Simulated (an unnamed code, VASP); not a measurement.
# InSe in two plane-wave programs, part 2 of 2

Aim: how closely do two programs agree when they are given the same cell, functional and k mesh? The structure shown is the end of the unnamed-code relaxation below.

VASP 6.6.1 and the unnamed code.

So far. Step 3 (VASP: single point, PBE with D3(BJ), pair 1): The run ends at a pressure of 0.57 GPa, with forces up to 0.015 eV/Å.

## (6) VASP: single point, PBE with D3(BJ), pair 2

Level of this step: PBE with D3(BJ); plane waves and PAW (In_d, Se) (VASP).

The same cell, functional, mesh and smearing now go to VASP, with its own data sets.

INCAR

```
SYSTEM = InSe
PREC = Accurate
ENCUT = 500
EDIFF = 1E-06
NELM = 120
ISMEAR = -1
SIGMA = 0.02
LREAL = .FALSE.
ALGO = Normal
GGA = PE
IVDW = 12
NBANDS = 70
LORBIT = 11
LWAVE = .FALSE.
LCHARG = .FALSE.
ISIF = 2
LASPH = .TRUE.
GGA_COMPAT = .FALSE.
EFERMI = MIDGAP
KPAR = 2
```

POSCAR

```
InSe
1.0
    4.1175482400      0.0000000000      0.0000000000
   -2.0587741200      3.5659013771      0.0000000000
    0.0000000000      0.0000000000     24.4940723559
In Se
6 6
Direct
    0.0000000000      0.0000000000      0.0010431156
    0.0000000000      0.0000000000      0.8867634261
    0.6666666667      0.3333333333      0.3343764489
    0.6666666667      0.3333333333      0.2200967594
    0.3333333333      0.6666666667      0.6677097822
    0.3333333333      0.6666666667      0.5534300928
    0.0000000000      0.0000000000      0.3848134130
    0.0000000000      0.0000000000      0.1696800453
    0.6666666667      0.3333333333      0.7181467464
    0.6666666667      0.3333333333      0.5030133786
    0.3333333333      0.6666666667      0.0514800797
    0.3333333333      0.6666666667      0.8363467120
```

KPOINTS

```
Automatic mesh
0
Gamma
8 8 2
0 0 0
```

PAW data sets: In_d and Se (PBE family, release 64).

Run with:

```bash
mpirun -np 2 vasp_std
```

Numbers of over 12 decimals in the logs are rounded to 6 here.

Log:

```text
[... set-up lines as in an earlier step ...]
 entering main loop
       N       E                     dE             d eps       ncg     rms          rms(c)
DAV:   1     0.122197461081E+04    0.12220E+04   -0.48404E+04  2800   0.175E+03
DAV:   2     0.169649373965E+03   -0.10523E+04   -0.10216E+04  2808   0.476E+02
DAV:   3    -0.264754260189E+02   -0.19612E+03   -0.18761E+03  3224   0.208E+02
DAV:   4    -0.430878043682E+02   -0.16612E+02   -0.16356E+02  3368   0.584E+01
[...]
DAV:  13    -0.424901922269E+02   -0.23152E-04   -0.30865E-05  2912   0.194E-02    0.953E-03
DAV:  14    -0.424901945141E+02   -0.22872E-05   -0.21574E-06  2608   0.799E-03    0.318E-03
DAV:  15    -0.424901951338E+02   -0.61966E-06   -0.68979E-07  2048   0.652E-03
   1 F= -.46003518E+02 E0= -.46003467E+02  d E =-.102803E-03
```

Parts of OUTCAR (step 6):

```text
 Edisp (eV)   -3.51332

  Total      -2.86464    -2.86464     0.07816     0.00000     0.00000     0.00000
  in kB     -12.76181   -12.76181     0.34820     0.00000     0.00000     0.00000
  external pressure =       -8.39 kB  Pullay stress =        0.00 kB

 POSITION                                       TOTAL-FORCE (eV/Angst)
 -----------------------------------------------------------------------------------
      0.00000      0.00000      0.02555        -0.000000     -0.000000     -0.015135
      0.00000      0.00000     21.72045        -0.000000     -0.000000      0.015094
      2.05877      1.18863      8.19024        -0.000000     -0.000000     -0.015135
      2.05877      1.18863      5.39107        -0.000000     -0.000000      0.015094
     -0.00000      2.37727     16.35493        -0.000000     -0.000000     -0.015135
     -0.00000      2.37727     13.55576        -0.000000     -0.000000      0.015094
      0.00000      0.00000      9.42565         0.000000      0.000000      0.015605
      0.00000      0.00000      4.15616         0.000000      0.000000     -0.015564
      2.05877      1.18863     17.59034         0.000000      0.000000      0.015605
      2.05877      1.18863     12.32085        -0.000000      0.000000     -0.015564
     -0.00000      2.37727      1.26096         0.000000     -0.000000      0.015605
     -0.00000      2.37727     20.48554        -0.000000      0.000000     -0.015564
 -----------------------------------------------------------------------------------
    total drift:                               -0.000001     -0.000002      0.002569

  FREE ENERGIE OF THE ION-ELECTRON SYSTEM (eV)
  ---------------------------------------------------
  free  energy   TOTEN  =       -46.0035183058 eV

  energy  without entropy=      -46.0034155027  energy(sigma->0) =      -46.00346690

[... 1 part as in an earlier step ...]

[... 2 further parts left out ...]
[key lines of the parts left out:]
E-fermi :   4.0478
```

The run ends at a pressure of -0.84 GPa, with forces up to 0.016 eV/Å.

## (7) Differences

What differs besides the data sets and the points named for the pairs above, as far as they apply: the data sets hold 174 valence electrons in the unnamed code (on its PAW soft_1 files) and 114 in VASP. Total energies have different zeros and are not compared.

Compared:

| quantity | unnamed code | VASP | difference |
| --- | --- | --- | --- |
| pressure (GPa) | -0.88 | -0.84 | -0.04 |
| gap on the k mesh (eV) | 0.130 | 0.140 | -0.009 |

The largest component of a force difference here is 15 meV/Å. A gap on the mesh is an upper bound, since the band edges may lie between its points.

## (8) the unnamed code: relaxation, PBE with D3(BJ)

This run makes the geometry at which the two programs are then compared. The cell compared in this pair holds 363.60 Å³, against 359.64 Å³ for the pair before.

The structure compared here is the end of the unnamed-code relaxation.

input.yaml

```yaml
crystal:
  lattice:
    - [4.15791636, 0.0, 0.0]
    - [-2.07895818, 3.6008611946, 0.0]
    - [0.0, 0.0, 24.45515353]
  atoms:
    - { symbol: In, position: [0.0, 0.0, 0.9999656] }
    - { symbol: In, position: [0.0, 0.0, 0.8878102] }
    - { symbol: In, position: [0.6666667, 0.3333333, 0.333299] }
    - { symbol: In, position: [0.6666667, 0.3333333, 0.2211436] }
    - { symbol: In, position: [0.3333333, 0.6666667, 0.6666323] }
    - { symbol: In, position: [0.3333333, 0.6666667, 0.5544769] }
    - { symbol: Se, position: [0.0, 0.0, 0.3848649] }
    - { symbol: Se, position: [0.0, 0.0, 0.1696593] }
    - { symbol: Se, position: [0.6666667, 0.3333333, 0.7181982] }
    - { symbol: Se, position: [0.6666667, 0.3333333, 0.5029926] }
    - { symbol: Se, position: [0.3333333, 0.6666667, 0.0515315] }
    - { symbol: Se, position: [0.3333333, 0.6666667, 0.8363259] }
kpoints:
  mp_grid: { grid: [8, 8, 2] }
scf:
  occupations: { method: fermi_dirac, width: 0.02 }
hamiltonian:
  xc: pbe
  pseudopotentials: { kind: paw, paw: { folder: soft_1 } }
  dispersion: d3bj
basis:
  ecutwfc: 600
output:
  forces: true
  stress: true
relax:
  f_tol: 0.005
  max_steps: 70
  cell: { stress_tol: 0.02, p_target: 0, fix: [a, b, alpha, beta, gamma] }
```

Run with:

```bash
dft run input.yaml --threads 4 --pin off --max-ram 10240MiB --backend cpu --events-out ev --progress --plain --runs-dir out
```

Log:

```text
[...]
Crystal: 12 atoms, lattice volume = 366.145 Å³
Basis set: ecut = 600 eV, 12247 PW (Γ), exchange–correlation on 72×72×400 points (8 copies of the dense FFT grid, shifted against one another)
Bands: 105, of which v1, the nominal top of the filled ones, is band 87 counted from 1 (86 counted from 0)
Symmetry: 18 space group operations
[...]
- { symbol: In, position: [0.333333, 0.666667, 0.668279] }
    - { symbol: In, position: [0.333333, 0.666667, 0.552889] }
    - { symbol: Se, position: [0, 0, 0.384783] }
    - { symbol: Se, position: [0, 0, 0.169683] }
    - { symbol: Se, position: [0.666667, 0.333333, 0.718116] }
    - { symbol: Se, position: [0.666667, 0.333333, 0.503016] }
    - { symbol: Se, position: [0.333333, 0.666667, 0.051449] }
    - { symbol: Se, position: [0.333333, 0.666667, 0.836350] }
[key lines of the parts left out:]
SCF converged after 5 iterations
Free energy (F): -66411.593822 eV
Fermi energy:    6.913707 eV
P = ⅓ Tr σ = -1.2811 GPa (-12.811 kbar)
```

Together with a second run for the bands (not shown), it took 4.8 min on 4 threads of Arm Neoverse V2, shared host.

## (9) VASP: single point, PBE with D3(BJ), pair 3

The same cell, functional, mesh and smearing now go to VASP, with its own data sets.

INCAR is that of step 6.

POSCAR

```
InSe
1.0
    4.1579163600      0.0000000000      0.0000000000
   -2.0789581800      3.6008611946      0.0000000000
    0.0000000000      0.0000000000     24.2853233574
In Se
6 6
Direct
    0.0000000000      1.0000000000      0.0016122784
    0.0000000000      1.0000000000      0.8862222008
    0.6666666667      0.3333333333      0.3349456117
    0.6666666667      0.3333333333      0.2195555341
    0.3333333333      0.6666666667      0.6682789450
    0.3333333333      0.6666666667      0.5528888675
    0.0000000000      1.0000000000      0.3847825806
    0.0000000000      1.0000000000      0.1696829402
    0.6666666667      0.3333333333      0.7181159140
    0.6666666667      0.3333333333      0.5030162735
    0.3333333333      0.6666666667      0.0514492473
    0.3333333333      0.6666666667      0.8363496069
```

KPOINTS is that of step 6.

Run with:

```bash
mpirun -np 2 vasp_std
```

Log:

```text
[... set-up lines as in an earlier step ...]
 entering main loop
       N       E                     dE             d eps       ncg     rms          rms(c)
DAV:   1     0.122087129478E+04    0.12209E+04   -0.48346E+04  2800   0.174E+03
DAV:   2     0.169731018647E+03   -0.10511E+04   -0.10195E+04  2816   0.476E+02
DAV:   3    -0.267045775822E+02   -0.19644E+03   -0.18801E+03  3292   0.208E+02
DAV:   4    -0.430863227216E+02   -0.16382E+02   -0.16136E+02  3376   0.579E+01
[...]
DAV:  13    -0.424588861876E+02   -0.21896E-04   -0.30050E-05  2856   0.218E-02    0.905E-03
DAV:  14    -0.424588883165E+02   -0.21289E-05   -0.17493E-06  2536   0.876E-03    0.216E-03
DAV:  15    -0.424588890760E+02   -0.75944E-06   -0.12042E-06  2200   0.777E-03
   1 F= -.45932722E+02 E0= -.45932698E+02  d E =-.488006E-04
```

OUTCAR, selected parts (step 9):

```text
 Edisp (eV)   -3.47383

  Total      -4.25121    -4.25121     0.06296    -0.00000     0.00000     0.00000
  in kB     -18.73255   -18.73255     0.27745    -0.00000     0.00000     0.00000
  external pressure =      -12.40 kB  Pullay stress =        0.00 kB

 POSITION                                       TOTAL-FORCE (eV/Angst)
 -----------------------------------------------------------------------------------
      0.00000      0.00000      0.03915         0.000000      0.000000     -0.016149
      0.00000      0.00000     21.52219        -0.000000     -0.000000      0.015641
      2.07896      1.20029      8.13426         0.000000     -0.000000     -0.016149
      2.07896      1.20029      5.33198         0.000000      0.000000      0.015641
     -0.00000      2.40057     16.22937         0.000000     -0.000000     -0.016149
     -0.00000      2.40057     13.42708         0.000000      0.000000      0.015641
      0.00000      0.00000      9.34457         0.000000     -0.000000      0.016354
      0.00000      0.00000      4.12081        -0.000000      0.000000     -0.015847
      2.07896      1.20029     17.43968         0.000000     -0.000000      0.016354
      2.07896      1.20029     12.21591        -0.000000      0.000000     -0.015847
     -0.00000      2.40057      1.24946         0.000000     -0.000000      0.016354
     -0.00000      2.40057     20.31102        -0.000000      0.000000     -0.015847
 -----------------------------------------------------------------------------------
    total drift:                                0.000000     -0.000000      0.000184

  FREE ENERGIE OF THE ION-ELECTRON SYSTEM (eV)
  ---------------------------------------------------
  free  energy   TOTEN  =       -45.9327223771 eV

  energy  without entropy=      -45.9326735765  energy(sigma->0) =      -45.93269798

[... 1 part as in an earlier step ...]

[... 2 further parts left out ...]
[key lines of the parts left out:]
E-fermi :   3.9826
```

The run ends at a pressure of -1.24 GPa, with forces up to 0.016 eV/Å.

## (10) Differences

What differs besides the data sets and the points named for the pairs above, as far as they apply: the data sets hold 174 valence electrons in the unnamed code (on its PAW soft_1 files) and 114 in VASP. Total energies have different zeros and are not compared.

Both answers:

| quantity | unnamed code | VASP | difference |
| --- | --- | --- | --- |
| pressure (GPa) | -1.28 | -1.24 | -0.04 |
| gap on the k mesh (eV) | 0.211 | 0.211 | 0.000 |

The largest component of a force difference here is 15 meV/Å. A gap on the mesh is an upper bound, since the band edges may lie between its points.

## (11) What came out

```yaml
difference_in_gap_on_the_k_mesh_single_point_pbe_with_d3_bj_pair_1: 0.012 eV
r_m_s_force_difference_single_point_pbe_with_d3_bj_pair_1: 8.8 meV/Å
difference_in_gap_on_the_k_mesh_single_point_pbe_with_d3_bj_pair_2: -0.0095 eV
r_m_s_force_difference_single_point_pbe_with_d3_bj_pair_2: 8.6 meV/Å
difference_in_gap_on_the_k_mesh_single_point_pbe_with_d3_bj_pair_3: 1.8e-4 eV
r_m_s_force_difference_single_point_pbe_with_d3_bj_pair_3: 8.5 meV/Å
```

In words: The r.m.s. force difference is 8.8 meV/Å (single point, PBE with D3(BJ), pair 1), within the 12 meV/Å picked in this series as the mark of a large difference. The data sets hold unlike numbers of valence electrons (174 in the unnamed code and 114 in VASP), so part of the differences may come from the potentials. How closely two codes agree says nothing of how well the functional describes the real material.

[Lines on the potential files, build, host, timing and source positions are cut from VASP's logs without a mark.]

[Logs are printed without paths, hosts, clocks, repeated set-up lines and the standing remarks that a program may print on its own settings, such as how far it seeks lower states.]

[Hosts, paths, dates, database ids (printed as entryN), source tags and the programs' standing remarks are cut or masked in the printed files.]

[VASP runs that did not converge can be left out without a line of their own.]
